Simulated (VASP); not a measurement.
# P8Au8O31 (a cell with a defect) in VASP: notebook, part 2 of 2

VASP 6.6.1. The steps go on from the part before.

## (3) Single point, LDA, collinear spin

File INCAR:

```
ALGO = Normal
EDIFF = 1E-6
ENCUT = 520
GGA = CA
ISIF = 2
ISMEAR = -1
ISPIN = 2
LASPH = T
LCHARG = F
LMAXMIX = 4
LORBIT = 11
LREAL = Auto
LWAVE = F
MAGMOM = 0 0 0 0 0 0 0 0 0.03 0.03 0.04 0.04 0.03 0.02 0.03 0.02 0.04 0.03 0.02 0.02 0.03 0.05 0.03 0.03 0.02 0.03 0.04 0.03 0.03 0.02 0.03 0.04 0.01 0.01 0.01 0 0.01 0.01 0.01 0.01 0.01 0.01 0.01 0.01 0.01 0.01 0.01
NBANDS = 190
NELECT = 313.0
NELM = 150
NUPDOWN = 1.0
PREC = Accurate
SIGMA = 0.01
```

File KPOINTS:

```
k-points
0
Gamma
  1 1 1
```

File POSCAR:

```
P8Au8O31
1.0
   -0.9852995200      5.5703842900      7.5704533400
    6.7228278400      0.0000000000      7.5703317800
    7.7081273600      5.5703842900     -0.0001215600
P Au O
8 8 31
Direct
    0.1632159670      0.0864036480      0.4134406242
    0.1647690780      0.0874299387      0.9263377172
    0.6629959601      0.5880474827      0.3978250582
    0.6446868264      0.5930692712      0.8957043274
    0.3291344111      0.4163077309      0.0671606571
    0.3733979199      0.4143226544      0.6076446201
    0.8351537546      0.9138971316      0.0854136029
    0.8374608578      0.9157837424      0.5952862590
   -0.0035639780      0.5028090104      0.2358158395
    0.0069602982      0.4990938214      0.7793833635
    0.4980158309     -0.0006348949      0.2454470159
    0.5024000122     -0.0007060735      0.7616620103
    0.0005607204     -0.0095014397      0.2576278043
   -0.0021259234      0.0128671236      0.7520081786
    0.4895180462      0.5058950067      0.2389062249
    0.4895936955      0.4892241410      0.7219287616
    0.1458817406      0.9332961069      0.0880785133
    0.1476534329      0.9453856082      0.5893275487
    0.6223910356      0.4486502895      0.0676124572
    0.6598089717      0.4303187767      0.5654750830
    0.3328580765      0.0826422922      0.3928477122
    0.3416225902      0.0646169632      0.9194690803
    0.8304747199      0.5876776726      0.3796144909
    0.8101708900      0.5907253373      0.8971717196
    0.3532238845      0.5530563234      0.4196021622
    0.3312399384      0.5550614402      0.8843810805
    0.8544705916      0.0582284442      0.4210977856
    0.8500667642      0.0686510300      0.9213531928
    0.1610435167      0.4144749987      0.0922049573
    0.2097367693      0.4075208564      0.6686466996
    0.6650832084      0.9205323844      0.0972201352
    0.6648903443      0.9276349165      0.6078295521
    0.1616344174      0.0415635068      0.2828432762
    0.1459525985      0.0823524371      0.7735918746
    0.6491438273      0.5659846670      0.2541721335
    0.6466231304      0.5521511216      0.7642418933
    0.0190760183      0.2664677196      0.3965218989
    0.0364120784      0.2581843008      0.9378488571
    0.5218063793      0.7601855240      0.4002404902
    0.5006258260      0.7724146328      0.8840926924
    0.3292421805      0.4614526325      0.1987146860
    0.8435010639      0.9332372270      0.2329470828
    0.8445725180      0.9497495439      0.7316299076
    0.4752201983      0.2360454966      0.0858296339
    0.5071354361      0.2269307827      0.6339089589
    0.9736881985      0.7415387400      0.0816753452
    0.9776184603      0.7356821863      0.6089194990
```

Potentials or basis: VASP PAW LDA potentials, release 64 (P, Au, O).

Run with:

```bash
$ cat potpaw_LDA.64/P/POTCAR potpaw_LDA.64/Au/POTCAR potpaw_LDA.64/O/POTCAR > POTCAR
$ mpirun -np 1 vasp_gam > vasp.out
```

OUTCAR:

```text
EDIFF = 1E-6
   ENCUT = 520
   GGA = CA
   ISIF = 2
   ISMEAR = -1
   ISPIN = 2
   LASPH = T
   LORBIT = 11
   LREAL = Auto
   NELECT = 313.0
   NELM = 150
   NUPDOWN = 1.0
   PREC = Accurate

 ion  position               nearest neighbor table
   1  0.163  0.086  0.413-  37 1.54  33 1.54  18 1.54  21 1.55  11 3.04  14 3.06   9 3.13  13 3.13

   2  0.165  0.087  0.926-  34 1.54  38 1.54  22 1.55  17 1.55  13 3.01  12 3.05  14 3.13  10 3.13

   3  0.663  0.588  0.398-  20 1.54  39 1.54  35 1.54  23 1.54  16 3.00   9 3.01  11 3.11  15 3.12

   4  0.645  0.593  0.896-  36 1.51  40 1.55  24 1.56  19 1.56  15 3.06  10 3.09  12 3.12  16 3.28

   5  0.329  0.416  0.067-  44 1.54  26 1.54  41 1.55  29 1.55   9 3.03  16 3.10  11 3.13  15 3.18

   6  0.373  0.414  0.608-  30 1.53  45 1.54  25 1.55  16 2.31  15 3.15  12 3.19
   7  0.835  0.914  0.085-  46 1.54  42 1.54  28 1.55  31 1.55  14 3.02  11 3.03   9 3.11  13 3.12

   8  0.837  0.916  0.595-  43 1.53  47 1.54  27 1.54  32 1.55  12 3.04  13 3.05  10 3.13  14 3.13

   9  0.996  0.503  0.236-  23 1.95  37 1.95  29 1.95  46 1.96   3 3.01   5 3.03   7 3.11   1 3.13

[... 673 lines left out ...]
  external PRESSURE =     -26.9523291 kB  Pullay stress =       0.0000000 kB

 VOLUME and BASIS-vectors are now :
 -----------------------------------------------------------------------------
  energy-cutoff  :      520.00
  volume of cell :      650.11
      direct lattice vectors                 reciprocal lattice vectors
    -0.985299520  5.570384290  7.570453340    -0.064865690  0.089760414  0.057603930
     6.722827840  0.000000000  7.570331780     0.064867773 -0.089760414  0.074488827
     7.708127360  5.570384290 -0.000121560     0.064865690  0.089760414 -0.057603930

 POSITION                                       TOTAL-FORCE (eV/Angst)
 -----------------------------------------------------------------------------------
      3.60691      3.21220      1.88967        -0.001814      0.007309     -0.004070
      7.56576      6.07788      1.90914        -0.005423      0.012002      0.007199
      6.36658      5.90918      9.47085        -0.001420      0.020985      0.006683
     10.25610      8.58057      9.37019        -0.018455     -0.007850     -0.007116
      2.99215      2.20752      5.64328         0.007161     -0.016018      0.010573
      7.10131      5.46478      5.96328        -0.043249     -0.048080     -0.070266
[... 39 lines left out ...]
      4.65543      5.87878     12.98495         0.076530     -0.063549      0.058947
      8.67625      8.83763     12.97030         0.076990     -0.083684      0.066571
 -----------------------------------------------------------------------------------
    total drift:                                0.000175     -0.000176     -0.020683

  FREE ENERGIE OF THE ION-ELECTRON SYSTEM (eV)
  ---------------------------------------------------
  free  energy   TOTEN  =      -324.4342258065 eV

  energy  without entropy=     -324.4318935378  energy(sigma->0) =     -324.43305967

 total charge

# of ion       s       p       d       tot
------------------------------------------
    1        0.921   1.535   0.000   2.456
    2        0.921   1.528   0.000   2.449
    3        0.923   1.535   0.000   2.457
    4        0.921   1.533   0.000   2.455
    5        0.919   1.525   0.000   2.444
    6        0.944   1.475   0.000   2.419
[... 39 lines left out ...]
   46        1.559   3.535   0.000   5.094
   47        1.559   3.540   0.000   5.099
--------------------------------------------------
tot         60.530 125.837  68.325 254.692

 magnetization (x)

# of ion       s       p       d       tot
------------------------------------------
    1       -0.000  -0.001   0.000  -0.001
    2       -0.001  -0.002   0.000  -0.002
    3       -0.000  -0.001   0.000  -0.001
    4       -0.000  -0.001   0.000  -0.001
    5       -0.000  -0.001   0.000  -0.002
    6       -0.000  -0.000   0.000  -0.001
[... 39 lines left out ...]
   46        0.000   0.007   0.000   0.007
   47        0.000   0.006   0.000   0.007
--------------------------------------------------
tot          0.020   0.602   0.265   0.887
```

OSZICAR:

```text
N       E                     dE             d eps       ncg     rms          rms(c)
DAV:   1     0.355684940823E+04    0.35568E+04   -0.18610E+05   760   0.165E+03
DAV:   2    -0.287361483730E+01   -0.35597E+04   -0.33487E+04   994   0.421E+02
[... 11 lines left out ...]
DAV:  14    -0.324434331582E+03    0.83662E-04   -0.17226E-03   880   0.116E-01    0.241E-01
DAV:  15    -0.324434249418E+03    0.82164E-04   -0.55274E-04   896   0.671E-02    0.113E-01
DAV:  16    -0.324434235250E+03    0.14168E-04   -0.27406E-04   864   0.464E-02    0.509E-02
DAV:  17    -0.324434227499E+03    0.77516E-05   -0.12868E-04  1016   0.309E-02    0.340E-02
DAV:  18    -0.324434225729E+03    0.17695E-05   -0.26997E-05   912   0.153E-02    0.124E-02
DAV:  19    -0.324434225807E+03   -0.77449E-07   -0.57776E-06   800   0.642E-03
   1 F= -.32443423E+03 E0= -.32443306E+03  d E =-.233227E-02  mag=     1.0000
```

stdout:

```text
POSCAR found type information on POSCAR P AuO
 POSCAR found :  3 types and      47 ions
 scaLAPACK will be used
 LDA part: xc-table for (Slater(with rela. corr.)+CA(PZ))
 , standard interpolation
 POSCAR, INCAR and KPOINTS ok, starting setup
 FFT: planning ... GRIDC
 FFT: planning ... GRID_SOFT
 FFT: planning ... GRID
 WAVECAR not read
 entering main loop
 the old and the new charge density differ
 old charge density:   314.00000 new  313.00000
    0.951E+01
```

Run time: 5.4 min. Hardware: 1 thread of Intel Xeon 6975P-C (Granite Rapids), shared host; peak memory 0.7 GiB.

Results:

```
Free energy                                           : -324.4342 eV
Largest force                                         : 0.144 eV/Å
Net moment                                            : 1.00 μB per cell
Site moments                                          : P -0.00; Au +0.04, +0.03, +0.05 (each value once); O +0.04, +0.03, +0.02, +0.05, +0.01, +0.00 (each value once) μB
Valence electrons inside the program's atomic spheres : P 2.46, 2.45, 2.44, 2.42 (each value once); Au 9.68, 9.67, 9.66, 9.65, 9.64 (each value once); O 5.08, 5.09, 5.11, 5.10 (each value once)
```

Forces on the atoms (eV/Å):
```
P   -0.002  0.007 -0.004
P   -0.005  0.012  0.007
P   -0.001  0.021  0.007
P   -0.018 -0.008 -0.007
P    0.007 -0.016  0.011
P   -0.043 -0.048 -0.070
P    0.005 -0.010 -0.003
P    0.011 -0.003  0.004
Au  -0.012 -0.005  0.008
Au  -0.016  0.017  0.000
Au   0.005  0.005 -0.008
Au   0.014 -0.005  0.024
Au   0.001 -0.001 -0.007
Au  -0.003 -0.005  0.009
Au   0.041 -0.001 -0.021
Au   0.024  0.011  0.004
O   -0.076 -0.038  0.073
O   -0.080 -0.048  0.070
O   -0.097 -0.043  0.070
O   -0.078 -0.039  0.077
O    0.082 -0.042 -0.074
O    0.078 -0.040 -0.070
O    0.083 -0.049 -0.079
O    0.080 -0.057 -0.082
O    0.061  0.050 -0.047
O    0.067  0.045 -0.076
O    0.082  0.044 -0.068
O    0.073  0.037 -0.068
O   -0.084  0.036  0.070
O   -0.076  0.055  0.109
O   -0.082  0.039  0.073
O   -0.083  0.045  0.074
O    0.084  0.074  0.070
O    0.081  0.074  0.055
O    0.068  0.068  0.065
O    0.074  0.040  0.013
O   -0.076  0.080 -0.066
O   -0.078  0.056 -0.063
O   -0.074  0.066 -0.062
O   -0.084  0.070 -0.079
O   -0.085 -0.069 -0.061
O   -0.072 -0.071 -0.060
O   -0.088 -0.072 -0.069
O    0.072 -0.082  0.066
O    0.067 -0.057  0.062
O    0.077 -0.064  0.059
O    0.077 -0.084  0.067
```

Caveat: the k points lie up to 0.82 Å⁻¹ apart, too coarse for converged energies, forces and pressures; the cell carries a net charge on a neutralising background, which shifts energy and pressure; the cell is charged against a uniform background, so pressure and absolute levels hang on convention; the total moment is fixed, so each spin has its own Fermi level and the state may be an excited one.
